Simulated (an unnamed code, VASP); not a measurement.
# TaC: VASP beside the unnamed code

Aim: how closely do two programs agree when they are given the same cell, functional and k mesh? The cell is a member of a volume series, scaled by 0.94 from a relaxed one, so a pressure remains.

Method: plane waves, with VASP 6.6.1 beside it; single point at PBE with D3(BJ), in the unnamed code.

## (1) The structure

The structure is cubic, space group Fm-3m (No. 225). The conventional cell has a = 4.358 Å, b = 4.358 Å, c = 4.358 Å, α = 90.00°, β = 90.00°, γ = 90.00°. Nearest to Ta lie 6 C at 2.18 Å. C has 6 Ta at 2.18 Å nearest. Farther neighbours are not listed.

## (2) VASP: single point, PBE with D3(BJ), volume scaled by 0.94

A single point gives forces, pressure and levels at one fixed geometry, so differences don't come from the geometry; what else differs is listed under the comparison.

Lines of VASP's logs that name or quote its potential files are left out.

INCAR

```
SYSTEM = TaC
PREC = Accurate
ENCUT = 520
EDIFF = 1E-06
NELM = 100
ISMEAR = 0
SIGMA = 0.05
LREAL = .FALSE.
ALGO = Normal
GGA = PE
IVDW = 12
NBANDS = 13
LORBIT = 11
LWAVE = .FALSE.
LCHARG = .FALSE.
KPAR = 2
ISIF = 2
```

POSCAR

```
TaC
1.0
    0.0000000000      2.1789372723      2.1789372723
    2.1789372723      0.0000000000      2.1789372723
    2.1789372723      2.1789372723      0.0000000000
Ta C
1 1
Direct
    0.0000000000      0.0000000000      0.0000000000
    0.5000000000      0.5000000000      0.5000000000
```

KPOINTS

```
Automatic mesh
0
Gamma
9 9 9
0 0 0
```

The projector-augmented-wave data sets are Ta_pv and C (PBE family, release 64).

Launch:

```sh
$ mpirun -np 2 vasp_std
```

Numbers of over 12 decimals in the logs are rounded to 6 here.

Log:

```text
[banner, memory and clock lines left out]
running    2 mpi-ranks, on    1 nodes
 distrk:  each k-point on    1 cores,    2 groups
 distr:  one band on    1 cores,    1 groups

 POSCAR found type information on POSCAR TaC
 POSCAR found :  2 types and       2 ions
 LDA part: xc-table for (Slater+PW92), standard interpolation
 POSCAR, INCAR and KPOINTS ok, starting setup
 FFT: planning ... GRIDC
 FFT: planning ... GRID_SOFT
 FFT: planning ... GRID
 WAVECAR not read
 entering main loop
       N       E                     dE             d eps       ncg     rms          rms(c)
DAV:   1     0.770347953164E+02    0.77035E+02   -0.81271E+03   910   0.115E+03
DAV:   2    -0.229075206427E+02   -0.99942E+02   -0.95333E+02  1115   0.298E+02
DAV:   3    -0.254942212859E+02   -0.25867E+01   -0.25677E+01  1108   0.432E+01
DAV:   4    -0.255110547420E+02   -0.16833E-01   -0.16826E-01  1020   0.368E+00
DAV:   5    -0.255111528846E+02   -0.98143E-04   -0.98140E-04  1078   0.262E-01    0.280E+01
DAV:   6    -0.220634978773E+02    0.34477E+01   -0.88086E+00  1058   0.271E+01    0.107E+01
DAV:   7    -0.220521417296E+02    0.11356E-01   -0.45842E-01  1045   0.521E+00    0.663E+00
DAV:   8    -0.220303531494E+02    0.21789E-01   -0.80113E-02  1075   0.216E+00    0.127E+00
DAV:   9    -0.220247120401E+02    0.56411E-02   -0.13320E-02  1030   0.775E-01    0.118E-01
DAV:  10    -0.220247595381E+02   -0.47498E-04   -0.68176E-04  1055   0.308E-01    0.491E-02
DAV:  11    -0.220247375433E+02    0.21995E-04   -0.40510E-05  1080   0.668E-02    0.974E-03
DAV:  12    -0.220247362660E+02    0.12772E-05   -0.69748E-06  1045   0.241E-02    0.272E-03
DAV:  13    -0.220247359264E+02    0.33965E-06   -0.16639E-07   490   0.393E-03
   1 F= -.23010240E+02 E0= -.23009186E+02  d E =-.210896E-02
```

Hardware: 2 MPI ranks of AMD EPYC 9R14 (Zen 4), shared host.

From OUTCAR (step 2):

```text
ion  position               nearest neighbor table
   1  0.000  0.000  0.000-   2 2.18   2 2.18   2 2.18   2 2.18   2 2.18   2 2.18
   2  0.500  0.500  0.500-   1 2.18   1 2.18   1 2.18   1 2.18   1 2.18   1 2.18

  LATTYP: Found a face centered cubic cell.
 ALAT       =     4.3578745446

 Subroutine GETGRP returns: Found 48 space group operations
 (whereof 48 operations were pure point group operations)

The static configuration has the point symmetry O_h .

 Found     35 irreducible k-points:

   k-points           NKPTS =     35   k-points in BZ     NKDIM =     35   number of bands    NBANDS=     13

   dimension x,y,z NGX =    24 NGY =   24 NGZ =   24
   dimension x,y,z NGXF=    48 NGYF=   48 NGZF=   48

   ENCUT  =  520.0 eV  38.22 Ry    6.18 a.u.   5.73  5.73  5.73*2*pi/ulx,y,z

   NELECT =      15.0000    total number of electrons

 k-points in reciprocal lattice and weights: Automatic mesh
   0.00000000  0.00000000  0.00000000       0.001
   0.11111111  0.00000000  0.00000000       0.011
   0.22222222  0.00000000  0.00000000       0.011
   0.33333333  0.00000000  0.00000000       0.011
   0.44444444  0.00000000  0.00000000       0.011
   0.11111111  0.11111111  0.00000000       0.008
   0.22222222  0.11111111  0.00000000       0.033
   0.33333333  0.11111111  0.00000000       0.033
   0.44444444  0.11111111  0.00000000       0.033
[...]
-0.33333333  0.44444444  0.11111111       0.033
  -0.33333333  0.44444444  0.22222222       0.033

 average (electrostatic) potential at core
       1 -34.3636       2 -45.9343

 E-fermi :   9.0344

 k-point     1 :       0.0000    0.0000    0.0000
  band No.  band energies     occupation
    ...
      6       7.6088      2.00000
      7       7.6088      2.00000
      8       8.5902      2.00000
      9       8.5902      2.00000
     10       8.5902      2.00000
     11       9.8030      0.00000
     12       9.8030      0.00000
     13      16.4826      0.00000

 k-point     2 :       0.1111    0.0000    0.0000
  band No.  band energies     occupation
    ...
      5       6.1802      2.00000
      6       6.6722      2.00000
      7       6.6722      2.00000
      8       8.2600      2.00000
      9       8.2600      2.00000
     10       9.3297      0.00000
     11      11.8197      0.00000
     12      11.8197      0.00000
     13      17.1034      0.00000

 k-point     3 :       0.2222    0.0000    0.0000
  band No.  band energies     occupation
    ...
      3     -25.8510      2.00000
      4      -4.7642      2.00000
      5       4.1213      2.00000
      6       5.0471      2.00000
      7       5.0471      2.00000
      8       9.2073      0.00000
      9       9.2073      0.00000
     10      10.0121      0.00000
     11      14.6235      0.00000
     12      14.6235      0.00000
    ...

 Edisp (eV)   -0.98550

  Total       3.10172     3.10172     3.10172    -0.00000     0.00000    -0.00000
  in kB     240.18645   240.18645   240.18645    -0.00000     0.00000    -0.00000
  external pressure =      240.19 kB  Pullay stress =        0.00 kB

  energy-cutoff  :      520.00
  volume of cell :       20.69
      direct lattice vectors                 reciprocal lattice vectors
     0.000000000  2.178937272  2.178937272    -0.229469662  0.229469662  0.229469662
     2.178937272  0.000000000  2.178937272     0.229469662 -0.229469662  0.229469662
     2.178937272  2.178937272  0.000000000     0.229469662  0.229469662 -0.229469662

 POSITION                                       TOTAL-FORCE (eV/Angst)
 -----------------------------------------------------------------------------------
      0.00000      0.00000      0.00000        -0.000000      0.000000     -0.000000
      2.17894      2.17894      2.17894         0.000000     -0.000000      0.000000
 -----------------------------------------------------------------------------------
    total drift:                                0.000000     -0.000000     -0.000000

  FREE ENERGIE OF THE ION-ELECTRON SYSTEM (eV)
  ---------------------------------------------------
  free  energy   TOTEN  =       -23.0102401531 eV

  energy  without entropy=      -23.0081311949  energy(sigma->0) =      -23.00918567

 total charge
# of ion       s       p       d       tot
------------------------------------------
    1        0.322   6.318   2.483   9.123
    2        0.876   1.641   0.000   2.517
--------------------------------------------------
tot          1.197   7.960   2.483  11.640

[... 3 further parts left out ...]
```

This run has no spin polarisation. Its electron count is odd, so without a moment it is a metal by construction. The scan keeps the cell's shape and the fractional positions fixed. Dispersion corrections of this kind ignore metallic screening and tend to overbind metals.

## (3) the unnamed code: single point, PBE with D3(BJ), volume scaled by 0.94

The unnamed code runs on its default PAW (the set named soft_2) files.

The same cell, functional, mesh and smearing now go to the unnamed code, which takes its cutoff from its data sets.

input.yaml

```yaml
crystal:
  lattice:
    - [0.0, 2.1789372723, 2.1789372723]
    - [2.1789372723, 0.0, 2.1789372723]
    - [2.1789372723, 2.1789372723, 0.0]
  atoms:
    - { symbol: Ta, position: [0.0, 0.0, 0.0] }
    - { symbol: C, position: [0.5, 0.5, 0.5] }
hamiltonian:
  xc: pbe
  pseudopotentials: { kind: paw }
  dispersion: d3bj
kpoints:
  mp_grid: { grid: [9, 9, 9] }
scf:
  occupations: { method: gaussian, width: 0.05 }
  n_extra_bands: 4
output:
  forces: true
  stress: true
  eigenvalues: true
```

Launch:

```sh
$ dft run input.yaml --threads 2 --pin off --max-ram 4608MiB --backend cpu --events-out ev --progress --plain --runs-dir out
```

Log:

```text
scf.n_extra_bands = 4 over 9 filled bands (N_el = 17.0): the run solves 13 bands
Engine: dft, x86_64-unknown-linux-gnu
Pseudopotentials: kind: paw
Pseudopotential: Ta, paw, valence charge 13, recommended cutoff 420 eV (normal), Ta.paw
Pseudopotential: C, paw, valence charge 4, recommended cutoff 420 eV (normal), C.paw
Functional definition: PBE
  parameter kappa = 0.804
  parameter beta = 0.066725
  exchange = pbe_x(kappa = kappa, mu = beta*pi^2/3)
  correlation = pbe_c(beta = beta)
Crystal: 2 atoms, lattice volume = 20.690 Å³
Basis set: ecut = 420 eV, 411 PW (Γ), exchange–correlation on 48×48×48 points (8 copies of the dense FFT grid, shifted against one another)
Bands: 13, of which v1, the nominal top of the filled ones, is band 9 counted from 1 (8 counted from 0)
Symmetry: 48 space group operations
Space group: Fm-3m (ITA 225), of the structure as read, at distance tolerance 2.7e-5 Å
k-points: 35 of 729
Non-local potential: Ta, projectors of the file, l = 0: 3, l = 1: 2, l = 2: 2, l = 3: 1
Non-local potential: C, projectors of the file, l = 0: 2, l = 1: 2, l = 2: 1
PAW form: soft (Blöchl's): semilocal exchange-correlation on the pseudo side does not see the compensation charge
PAW one-centre angular grid: Ta, 590 points (default); XC on 64 Gauss nodes
PAW one-centre angular grid: C, 110 points (default); XC on 64 Gauss nodes
Initial density: superposition of atomic densities (neutral atoms: chi_scale 0, normalization atom), corrected by the library's trained network
Initial wavefunctions: pseudopotential atomic-orbital guess
Functional: x = pbe(κ = 0.804, μ = 0.219515), c = pbe(β = 0.066725)
SCF iter   1: F=—  HF=-10185.204707 eV  |F-HF|=—  |Δ(HF+E_count)|=         —  Δρ=3.45e-3  dr2=2.54e-3  ethr=1.77e-3  ⟨swp⟩=5.9  Hψ=2468  notcnv=0
preconditioner: auto → none  [insulator: Δε(μ)=0.097 eV  Ē_g=10.957 eV  σ=0.050 eV  W_gap=0.75  n_scr=8 (ndim 8)  ℏωp=24.5 eV  f_vac=0.000  D(μ)=1.37/eV (n_scr^D=14)  ε∞_Penn≈6.0]
SCF iter   2: F=—  HF=-10185.204169 eV  |F-HF|=—  |Δ(HF+E_count)|=   5.39e-4  Δρ=1.51e-3  dr2=3.94e-4  ethr=1.49e-5  ⟨swp⟩=1.3  Hψ=768  notcnv=0
SCF iter   3: F=—  HF=-10185.204155 eV  |F-HF|=—  |Δ(HF+E_count)|=   1.35e-5  Δρ=1.61e-4  dr2=2.10e-6  ethr=2.32e-6  ⟨swp⟩=2.1  Hψ=565  notcnv=0
SCF iter   4: F=—  HF=-10185.204157 eV  |F-HF|=—  |Δ(HF+E_count)|=   1.64e-6  Δρ=2.94e-5  dr2=9.24e-8  ethr=1.23e-8  ⟨swp⟩=2.4  Hψ=658  notcnv=0
iter 5 did not close the SCF: its close was put off for the readings that it lacked (scf_convergence_deferred on its scf_iter line)
SCF iter   5: F=-10185.204157 eV  HF=-10185.204157 eV  |F-HF|=9.40e-10  |Δ(HF+E_count)|=   6.80e-9  Δρ=5.43e-6  dr2=2.12e-9  ethr=5.43e-10  ⟨swp⟩=2.7  Hψ=718  notcnv=0
SCF iter   6: F=-10185.204157 eV  HF=-10185.204157 eV  |F-HF|=0.00e0  |Δ(HF+E_count)|=   1.29e-9  Δρ=6.57e-7  dr2=3.13e-11  ethr=1.25e-11  ⟨swp⟩=2.4  Hψ=1491  notcnv=0
SCF 1 converged in 6 iterations: F = -10185.204157 eV  dr2 = 3.13e-11
  greatest PAW one-centre occupation: 1.000 electrons in one spin orbital (limit 2), on the Ta atom at site 0 (counted from 0), in its partial waves of l = 0
SCF converged after 6 iterations
Free energy (F): -10185.204157 eV
Harris-Foulkes:  -10185.204157 eV  (|F-HF|=0.00e0)
Internal energy: -10185.202163 eV  (E = F + TS)
E sigma→0 (E₀):  -10185.203160 eV
Entropy (-TS):   -0.001994 eV (-0.997 meV/atom)
Fermi energy:    21.445962 eV
--- Per-component energies (eV) ---
  E_band       = -40.377056
  E_kinetic    = 462.720203
  E_local      = -511.566218  (includes V_loc(G=0)·N_el)
  E_nonlocal   = 42.138189
  E_hartree    = 177.686124
  E_xc         = -269.894506
  E_vxc        = -268.103042  (∫ρ·V_xc dr)
  E_paw        = -8496.714427  (= ΣΔE_a)
  E_vpaw       = -120.938638  (= ΣTr[D̂ρ^β])
  E_aug_tail   = 0.000128  (compensation charges beyond the density's cutoff)
  E_ewald      = -1588.585847
  E_disp       = -0.985808  (pairwise vdW)
  E_smearing   = -0.001994  (= −TS)
  E_closure    = 0.000000  (closes the sum)
  Σ components = -10185.204157   (vs F -10185.204157, Δ=0.00e0)
--- Forces (eV/Å), atoms counted from 1 ---
  atom   1  Ta    -0.00000000     0.00000000     0.00000000
  atom   2  C      0.00000000    -0.00000000     0.00000000
  max |Σ_I F_I| component: 1.38e-30 eV/Å
--- Stress (GPa, compression-positive) ---
       23.016339       0.000000       0.000000
        0.000000      23.016339      -0.000000
       -0.000000      -0.000000      23.016339
  P = ⅓ Tr σ = 23.0163 GPa (230.163 kbar)
--- Band table (eV; the first three rows and the last of 35) ---
  k-point 0: bands = [... 5 lower, 20.0265, 20.0265, 20.0265, 20.9886, 20.9886, 20.9886, 22.2258, 22.2258]
  k-point 1: bands = [... 5 lower, 18.5956, 19.0861, 19.0861, 20.6766, 20.6766, 21.7333, 24.2235, 24.2235]
  k-point 2: bands = [... 5 lower, 16.5386, 17.4613, 17.4613, 21.6246, 21.6246, 22.4152, 27.0156, 27.0156]
  k-point 34: bands = [... 5 lower, 15.5003, 16.2855, 16.6329, 22.6408, 23.7103, 26.0265, 27.1779, 29.0036]
```

The job ended after 0.34 s (2 threads of Intel Xeon 6975P-C (Granite Rapids), shared host; peak memory 0.34 GiB).

The run ends at a pressure of 23.02 GPa.

## (4) Differences

Known differences besides the potentials themselves: the data sets hold 17 valence electrons in the unnamed code (default PAW (the set named soft_2) files) and 15 in VASP; the cutoff is 420 eV in the unnamed code and 520 eV in VASP; VASP leaves aspherical gradient terms in its spheres out (LASPH is not set), the unnamed code keeps them. Total energies have different zeros and are not compared.

Both answers:

| quantity | unnamed code | VASP | difference |
| --- | --- | --- | --- |
| pressure (GPa) | 23.02 | 24.02 | -1.00 |
| pressure without the unnamed code's Pulay correction (GPa) | 22.67 | 24.02 | -1.35 |

The unnamed code's pressure holds a Pulay correction of 0.35 GPa; VASP's holds none.

## (5) Results

* difference in pressure (single point, PBE with D3(BJ), volume scaled by 0.94): -1.0 GPa

**Reading.** The difference in pressure is -1.0 GPa (single point, PBE with D3(BJ), volume scaled by 0.94), at about the 1 GPa picked in this series as the mark of a large difference. Such differences can come from data sets, numerical settings and the points named under the comparisons, not from the functional's error against experiment.

[Lines on the potential files, build, host, timing and source positions are cut from VASP's logs without a mark.]

[Logs are printed without paths, hosts, clocks, repeated set-up lines and the standing remarks that a program may print on its own settings, such as how far it seeks lower states.]

[Hosts, paths, dates, database ids (printed as entryN), source tags and the programs' standing remarks are cut or masked in the printed files.]
